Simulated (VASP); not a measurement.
Q: What does LDA (Ceperley-Alder, Perdew-Zunger), VASP's LDA PAW potentials (set 64) in VASP give for Sn (diamond)?

A: 
```json
{
 "space_group": "Fd-3m (227)",
 "cell": "a = b = c = 6.4765 Å, α = β = γ = 90.00°",
 "volume_per_atom": "33.96 Å^3/atom",
 "band gap (over mesh and band path)": "none (metal, semimetal or under 0.01 eV)",
 "band_gap_with_spin_orbit_coupling": "none (metallic)",
 "density": "5.80 g/cm³"
}
```
Measured: a 6.477 Å at 0 K (computed value off by +0.0 %), as given by Daniel Mejia-Rodriguez et al., Physical Review B (2018), arXiv:1807.09216 [static lattice: zero-point anharmonic expansion removed]. Unless said otherwise, spin-orbit coupling is left out, though it shifts the bands of the heavy elements here.

The compound is Sn in the diamond structure, grey tin, stable below 13 °C. It was relaxed first. Symmetry was kept, so distortions that lower it aren't found.
